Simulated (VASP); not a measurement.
# RbCaH3 (Pm-3m) in VASP: a series of runs

RbCaH3 is run at these levels: r2SCAN; tasks: relaxation of the atoms.

All numbers are computed with VASP 6.6.1; they aren't measurements. Logs are shortened: lines on timing, memory, paths and dates and some standing lists are left out, and cuts for length are marked.

## (1) The cell of the first run

It takes space group Pm-3m (No. 221, cubic). The conventional cell has a = 4.487 Å, b = 4.487 Å, c = 4.487 Å, α = 90.00°, β = 90.00°, γ = 90.00°. Rb (site symmetry m-3m) has 12 H at 3.17 Å and 8 Ca at 3.89 Å within 4.2 Å. Within 3.0 Å of Ca (site symmetry m-3m) lie 6 H at 2.24 Å. Within 3.0 Å of H (site symmetry 4/mmm) lie 2 Ca at 2.24 Å.

## (2) Relaxation of the atoms, r2SCAN

POSCAR reads:

```
RbCaH3
1.0
    4.4870334400      0.0000000000      0.0000000000
    0.0000000000      4.4870334400      0.0000000000
    0.0000000000      0.0000000000      4.4870334400
Rb Ca H
1 1 3
Direct
    0.0000000000      0.0000000000      0.0000000000
    0.5000000000      0.5000000000      0.5000000000
    0.0000000000      0.5000000000      0.5000000000
    0.5000000000      0.0000000000      0.5000000000
    0.5000000000      0.5000000000      0.0000000000
```

INCAR.step1 reads:

```
PREC = Accurate
ENCUT = 520
ISMEAR = -1
SIGMA = 0.02
LREAL = False
LASPH = True
NELM = 80
GGA = PE
ALGO = Normal
EDIFF = 1E-4
LWAVE = True
LCHARG = False
```

INCAR.step2 reads:

```
PREC = Accurate
ENCUT = 520
EDIFF = 1E-7
ISMEAR = -1
SIGMA = 0.02
LREAL = False
LASPH = True
NELM = 80
ALGO = Normal
ISIF = 2
LWAVE = False
LCHARG = False
METAGGA = R2SCAN
LMIXTAU = True
IBRION = 2
NSW = 50
EDIFFG = -0.01
ISTART = 1
```

KPOINTS reads:

```
regular mesh
0
Gamma
  6 6 6
```

Potentials or basis: VASP PAW PBE potentials, release 64 (Rb_sv, Ca_sv, H).

On the command line:

```console
$ cat potpaw_PBE.64/Rb_sv/POTCAR potpaw_PBE.64/Ca_sv/POTCAR potpaw_PBE.64/H/POTCAR > POTCAR
$ cp INCAR.step1 INCAR
$ mpirun -np 1 vasp_std > vasp.out
$ cp INCAR.step2 INCAR
$ mpirun -np 1 vasp_std > vasp.out
```

OUTCAR:

```text
PREC = Accurate
   ENCUT = 520
   EDIFF = 1E-7
   ISMEAR = -1
   LREAL = False
   LASPH = True
   NELM = 80
   ISIF = 2
   METAGGA = R2SCAN
   IBRION = 2
   NSW = 50
   EDIFFG = -0.01
   ISTART = 1

 ion  position               nearest neighbor table
   1  0.000  0.000  0.000-   3 3.17   4 3.17   5 3.17   3 3.17   4 3.17   3 3.17   5 3.17   3 3.17
                             4 3.17   5 3.17   4 3.17   5 3.17   2 3.89   2 3.89   2 3.89   2 3.89
   2  0.500  0.500  0.500-   1 3.89   1 3.89   1 3.89   1 3.89   1 3.89   1 3.89   1 3.89   1 3.89

   3  0.000  0.500  0.500-   1 3.17   1 3.17   1 3.17   1 3.17
   4  0.500  0.000  0.500-   1 3.17   1 3.17   1 3.17   1 3.17
   5  0.500  0.500  0.000-   1 3.17   1 3.17   1 3.17   1 3.17

  LATTYP: Found a simple cubic cell.
 ALAT       =     4.4870334400

  Lattice vectors:

 A1 = (   4.4870334400,   0.0000000000,   0.0000000000)
 A2 = (   0.0000000000,   4.4870334400,   0.0000000000)
 A3 = (   0.0000000000,   0.0000000000,   4.4870334400)

Analysis of symmetry for initial positions (statically):
=====================================================================
 Subroutine PRICEL returns:
 Original cell was already a primitive cell.

 Routine SETGRP: Setting up the symmetry group for a
 simple cubic supercell.

 Subroutine GETGRP returns: Found 48 space group operations
 (whereof 48 operations were pure point group operations)
 out of a pool of 48 trial point group operations.

The static configuration has the point symmetry O_h .

Analysis of symmetry for dynamics (positions and initial velocities):
=====================================================================
 Subroutine PRICEL returns:
 Original cell was already a primitive cell.

 Routine SETGRP: Setting up the symmetry group for a
 simple cubic supercell.

 Subroutine GETGRP returns: Found 48 space group operations
 (whereof 48 operations were pure point group operations)
 out of a pool of 48 trial point group operations.

The dynamic configuration has the point symmetry O_h .

 Subroutine INISYM returns: Found 48 space group operations
 (whereof 48 operations are pure point group operations),
 and found     1 'primitive' translations

----------------------------------------------------------------------------------------

                                     Primitive cell

  volume of cell :      90.3395

  direct lattice vectors                    reciprocal lattice vectors
     4.487033440  0.000000000  0.000000000     0.222864397  0.000000000  0.000000000
     0.000000000  4.487033440  0.000000000     0.000000000  0.222864397  0.000000000
     0.000000000  0.000000000  4.487033440     0.000000000  0.000000000  0.222864397

  length of vectors
     4.487033440  4.487033440  4.487033440     0.222864397  0.222864397  0.222864397

  position of ions in fractional coordinates (direct lattice)
     0.000000000  0.000000000  0.000000000
     0.500000000  0.500000000  0.500000000
     0.000000000  0.500000000  0.500000000
     0.500000000  0.000000000  0.500000000
     0.500000000  0.500000000  0.000000000

  ion indices of the primitive-cell ions
   primitive index   ion index
                 1           1
                 2           2
                 3           3
                 4           4
                 5           5

----------------------------------------------------------------------------------------

 KPOINTS: regular mesh

Automatic generation of k-mesh.
 Grid dimensions read from file:
 generate k-points for:    6    6    6

 Generating k-lattice:

  Cartesian coordinates                     Fractional coordinates (reciprocal lattice)
     0.037144066  0.000000000  0.000000000     0.166666667  0.000000000  0.000000000
     0.000000000  0.037144066  0.000000000     0.000000000  0.166666667  0.000000000
     0.000000000  0.000000000  0.037144066     0.000000000  0.000000000  0.166666667

  Length of vectors
     0.037144066  0.037144066  0.037144066

  Shift w.r.t. Gamma in fractional coordinates (k-lattice)
     0.000000000  0.000000000  0.000000000

 Subroutine IBZKPT returns following result:
 ===========================================

 Found     20 irreducible k-points:

 Following reciprocal coordinates:
            Coordinates               Weight
  0.000000  0.000000  0.000000      1.000000
  0.166667  0.000000  0.000000      6.000000
  0.333333  0.000000  0.000000      6.000000
  0.500000  0.000000  0.000000      3.000000
  0.166667  0.166667  0.000000     12.000000
  0.333333  0.166667  0.000000     24.000000
[... 12 lines left out ...]
  0.500000  0.500000  0.333333      6.000000
  0.500000  0.500000  0.500000      1.000000
   k-points           NKPTS =     20   k-points in BZ     NKDIM =     20   number of bands    NBANDS=     15
   number of dos      NEDOS =    301   number of ions     NIONS =      5
   total plane-waves  NPLWV =  46656
   dimension x,y,z NGX =    36 NGY =   36 NGZ =   36
   dimension x,y,z NGXF=    72 NGYF=   72 NGZF=   72
   ions per type =               1   1   3
   NGX,Y,Z   is equivalent  to a cutoff of  13.34, 13.34, 13.34 a.u.
   NGXF,Y,Z  is equivalent  to a cutoff of  26.68, 26.68, 26.68 a.u.
 SYSTEM =  unknown system
   PREC   = accura    normal or accurate (medium, high low for compatibility)
   ISTART =      1    job   : 0-new  1-cont  2-samecut
   ICHARG =      0    charge: 1-file 2-atom 10-const
   ISPIN  =      1    spin polarized calculation?
   LNONCOLLINEAR =      F non collinear calculations
   LSORBIT =      F    spin-orbit coupling
   LASPH  =      T    aspherical Exc in radial PAW
   ENCUT  =  520.0 eV  38.22 Ry    6.18 a.u.   8.34  8.34  8.34*2*pi/ulx,y,z
   NELM   =     80;   NELMIN=  2; NELMDL=  0     # of ELM steps
   EDIFF  = 0.1E-06   stopping-criterion for ELM
   LREAL  =      F    real-space projection
   EDIFFG = -.1E-01   stopping-criterion for IOM
   NSW    =     50    number of steps for IOM
   IBRION =      2    ionic relax: 0-MD 1-quasi-New 2-CG
   NFREE  =      1    steps in history (QN), initial steepest desc. (CG)
   ISIF   =      2    stress and relaxation
   ISYM   =      2    0-nonsym 1-usesym 2-fastsym
   POTIM  = 0.5000    time-step for ionic-motion
   TEBEG  =    0.0;   TEEND  =   0.0 temperature during run
   PSTRESS=    0.0 pullay stress
   NELECT =      22.0000    total number of electrons
   NUPDOWN=      -1.0000    fix difference up-down
   EMIN   =  10.00;   EMAX   =-10.00  energy-range for DOS
   EFERMI =   0.00;   METHOD = LEGACY
   ISMEAR =    -1;   SIGMA  =   0.02  broadening in eV -4-tet -1-fermi 0-gaus
   EFERMI_NEDOS =   21; number of points for ismear=-14 and -15
   IALGO  =     38    algorithm
   IMIX   =      4    mixing-type and parameters
     AMIX     =   0.40;   BMIX     =  1.00
     AMIX_MAG =   1.60;   BMIX_MAG =  1.00
  volume/ion in A,a.u.               =      18.07       121.93
  Fermi-wavevector in a.u.,A,eV,Ry     =   1.022327  1.931918 14.220158  1.045152
  Thomas-Fermi vector in A             =   2.156000
   LORBIT       =      0    0 simple, 1 ext, 2 COOP (PROOUT), +10 PAW based schemes
   METAGGA = R2SCAN    functional components
   LHFCALC =     F    Hartree Fock is set to
   AEXX    =    0.0000 exact exchange contribution
   IVDW    =     0    specifies the selected vdW correction
   LEPSILON=     F    determine dielectric tensor
   LRPA    =     F    only Hartree local field effects (RPA)
 conjugate gradient relaxation of ions
 non-spin polarized calculation
  energy-cutoff  :      520.00
  volume of cell :       90.34
 maximum number of plane-waves:      2469
 NGX is ok and might be reduce to    36
   NGX = 17   NGY = 17   NGZ = 17

 number of electron      22.0000000 magnetization

 Free energy of the ion-electron system (eV)
  ---------------------------------------------------
  ext. energy  EPLUGINS =         0.00000000
  ---------------------------------------------------
  free energy    TOTEN  =       -33.78498380 eV

  energy without entropy =      -33.78498380  energy(sigma->0) =      -33.78498380

 E-fermi :  -1.0145     XC(G=0):  -8.2538

 val. band max:       -1.4239877401   @ k =   0.5000   0.5000   0.0000
 cond. band min:       2.3270411812   @ k =   0.5000   0.5000   0.0000
 fundamental gap:      3.7510289214
 Fermi energy:        -1.0144932570

 k-point     1 :       0.0000    0.0000    0.0000
  band No.  band energies     occupation
      1     -41.2547      2.00000
      2     -27.5132      2.00000
      3     -21.3960      2.00000
      4     -21.3960      2.00000
      5     -21.3960      2.00000
      6     -11.0234      2.00000
      7     -11.0234      2.00000
      8     -11.0234      2.00000
      9      -4.1838      2.00000
     10      -1.8429      2.00000
     11      -1.8429      2.00000
     12       5.5174      0.00000
     13       5.5174      0.00000
     14       5.5174      0.00000
     15       6.7897      0.00000

 k-point     2 :       0.1667    0.0000    0.0000
  band No.  band energies     occupation
      1     -41.2544      2.00000
      2     -27.5115      2.00000
      3     -21.4053      2.00000
      4     -21.3955      2.00000
      5     -21.3955      2.00000
      6     -11.0795      2.00000
      7     -11.0200      2.00000
      8     -11.0200      2.00000
      9      -3.9520      2.00000
     10      -1.8084      2.00000
     11      -1.7873      2.00000
     12       5.3511      0.00000
     13       5.3511      0.00000
     14       5.5907      0.00000
     15       5.9538      0.00000
[... 293 lines left out ...]
      3     -21.4311      2.00000
      4     -21.4311      2.00000
      5     -21.4209      2.00000
      6     -11.1611      2.00000
      7     -11.1611      2.00000
      8     -11.1141      2.00000
      9      -1.9145      2.00000
     10      -1.5842      2.00000
     11      -1.5842      2.00000
     12       3.2671      0.00000
     13       3.7699      0.00000
     14       3.7699      0.00000
     15       5.4522      0.00000

 k-point    20 :       0.5000    0.5000    0.5000
  band No.  band energies     occupation
      1     -41.2511      2.00000
      2     -27.4923      2.00000
      3     -21.4304      2.00000
      4     -21.4304      2.00000
      5     -21.4304      2.00000
      6     -11.1539      2.00000
      7     -11.1539      2.00000
      8     -11.1539      2.00000
      9      -1.6374      2.00000
     10      -1.6374      2.00000
     11      -1.6374      2.00000
     12       3.6433      0.00000
     13       3.6433      0.00000
     14       3.6433      0.00000
     15       5.3324      0.00000

------------------------ aborting loop because EDIFF is reached ----------------------------------------

  FORCE on cell =-STRESS in cart. coord.  units (eV):
  Direction    XX          YY          ZZ          XY          YZ          ZX
  --------------------------------------------------------------------------------------
  -------------------------------------------------------------------------------------
  Total        0.3213887      0.3213887      0.3213887      0.0000000      0.0000000     -0.0000000
  in kB        5.6998482      5.6998482      5.6998482      0.0000000      0.0000000     -0.0000000
  external PRESSURE =       5.6998482 kB  Pullay stress =       0.0000000 kB

 VOLUME and BASIS-vectors are now :
 -----------------------------------------------------------------------------
  energy-cutoff  :      520.00
  volume of cell :       90.34
      direct lattice vectors                 reciprocal lattice vectors
     4.487033440  0.000000000  0.000000000     0.222864397  0.000000000  0.000000000
     0.000000000  4.487033440  0.000000000     0.000000000  0.222864397  0.000000000
     0.000000000  0.000000000  4.487033440     0.000000000  0.000000000  0.222864397

 POSITION                                       TOTAL-FORCE (eV/Angst)
 -----------------------------------------------------------------------------------
      0.00000      0.00000      0.00000         0.000000      0.000000      0.000000
      2.24352      2.24352      2.24352         0.000000      0.000000      0.000000
      0.00000      2.24352      2.24352         0.000000      0.000000      0.000000
      2.24352      0.00000      2.24352         0.000000      0.000000      0.000000
      2.24352      2.24352      0.00000         0.000000      0.000000      0.000000
 -----------------------------------------------------------------------------------
    total drift:                                0.000000      0.000000      0.000000

  FREE ENERGIE OF THE ION-ELECTRON SYSTEM (eV)
  ---------------------------------------------------
  free  energy   TOTEN  =       -33.7849838014 eV

  energy  without entropy=      -33.7849838014  energy(sigma->0) =      -33.78498380

 reached required accuracy - stopping structural energy minimisation
```

Wall time 69 s (1 thread of AMD EPYC 9R45 (Zen 5), shared host); peak memory 0.2 GiB.

What came out:

```yaml
Free_energy: -33.7850 eV
Pressure_after_relaxing: 0.6 GPa
Band_gap_on_the_k_mesh: 3.75 eV
```

Final structure:
```xyz
5
Lattice="4.4870 0.0000 0.0000 0.0000 4.4870 0.0000 0.0000 0.0000 4.4870" Properties=species:S:1:pos:R:3 pbc="T T T"
Rb    0.0000    0.0000    0.0000
Ca    2.2435    2.2435    2.2435
H     0.0000    2.2435    2.2435
H     2.2435    0.0000    2.2435
H     2.2435    2.2435    0.0000
```

Caveat: the relaxation stopped at its first step, so nothing moved; the PAW data sets were made with another functional, which shifts forces and pressure a little. A k mesh can miss the band edges.

## (3) Relaxation of the atoms, r2SCAN

This run uses another cell than the first one, of 18.44 Å³/atom.

Changes to POSCAR since step 2:

```diff
@@ -2,5 +2,5 @@
 1.0
-    4.4870334400      0.0000000000      0.0000000000
-    0.0000000000      4.4870334400      0.0000000000
-    0.0000000000      0.0000000000      4.4870334400
+    4.5173521600      0.0000000000      0.0000000000
+    0.0000000000      4.5173521600      0.0000000000
+    0.0000000000      0.0000000000      4.5173521600
 Rb Ca H
```

INCAR.step1 reads:

```
ALGO = Normal
EDIFF = 1E-4
ENCUT = 520
GGA = PE
ISMEAR = -1
LASPH = T
LCHARG = F
LREAL = F
LWAVE = T
NELM = 100
PREC = Accurate
SIGMA = 0.02
```

INCAR.step2 reads:

```
ALGO = Normal
EDIFF = 1E-6
EDIFFG = -0.01
ENCUT = 520
IBRION = 2
ISIF = 2
ISMEAR = -1
ISTART = 1
LASPH = T
LCHARG = F
LMIXTAU = T
LREAL = F
LWAVE = F
METAGGA = R2SCAN
NELM = 100
NSW = 50
PREC = Accurate
SIGMA = 0.02
```

KPOINTS reads:

```
k-points
0
Gamma
  6 6 6
```

Potentials or basis: VASP PAW PBE potentials, release 64 (Rb_sv, Ca_sv, H).

On the command line:

```console
$ cat potpaw_PBE.64/Rb_sv/POTCAR potpaw_PBE.64/Ca_sv/POTCAR potpaw_PBE.64/H/POTCAR > POTCAR
$ cp INCAR.step1 INCAR
$ mpirun -np 1 vasp_std > vasp.out
$ cp INCAR.step2 INCAR
$ mpirun -np 1 vasp_std > vasp.out
```

Run time: 64 s. Hardware: 1 thread of AMD EPYC 9R45 (Zen 5), shared host; peak memory 0.2 GiB.

Results (log left out):

* Free energy: -33.7893 eV
* Pressure after relaxing: 0.0 GPa
* Band gap on the k mesh: 3.77 eV

Final structure:
```
CELL_PARAMETERS angstrom
4.51735 0.00000 0.00000
0.00000 4.51735 0.00000
0.00000 0.00000 4.51735
ATOMIC_POSITIONS crystal
Rb 0.00000 0.00000 0.00000
Ca 0.50000 0.50000 0.50000
H 0.00000 0.50000 0.50000
H 0.50000 0.00000 0.50000
H 0.50000 0.50000 0.00000
```

Levels at points of the mesh, in eV from the valence-band top:
| k point | band 7 | band 8 | band 9 | band 10 | band 11 | band 12 | band 13 | band 14 | band 15 |
| --- | --- | --- | --- | --- | --- | --- | --- | --- | --- |
| (0.00, 0.00, 0.00) | -9.61 | -9.61 | -2.71 | -0.37 | -0.37 | 6.91 | 6.91 | 6.91 | 8.19 |
| (0.50, 0.00, 0.00) | -9.60 | -9.60 | -1.47 | -0.64 | -0.15 | 6.36 | 6.36 | 6.49 | 6.96 |
| (0.50, 0.50, 0.00) | -9.76 | -9.58 | -1.12 | 0.00 | 0.00 | 3.77 | 5.72 | 5.72 | 6.56 |
| (0.50, 0.50, 0.50) | -9.73 | -9.73 | -0.20 | -0.20 | -0.20 | 5.05 | 5.05 | 5.05 | 6.66 |

Caveat: the relaxation stopped at its first step, so nothing moved; the PAW data sets were made with another functional, which shifts forces and pressure a little. A k mesh can miss the band edges.
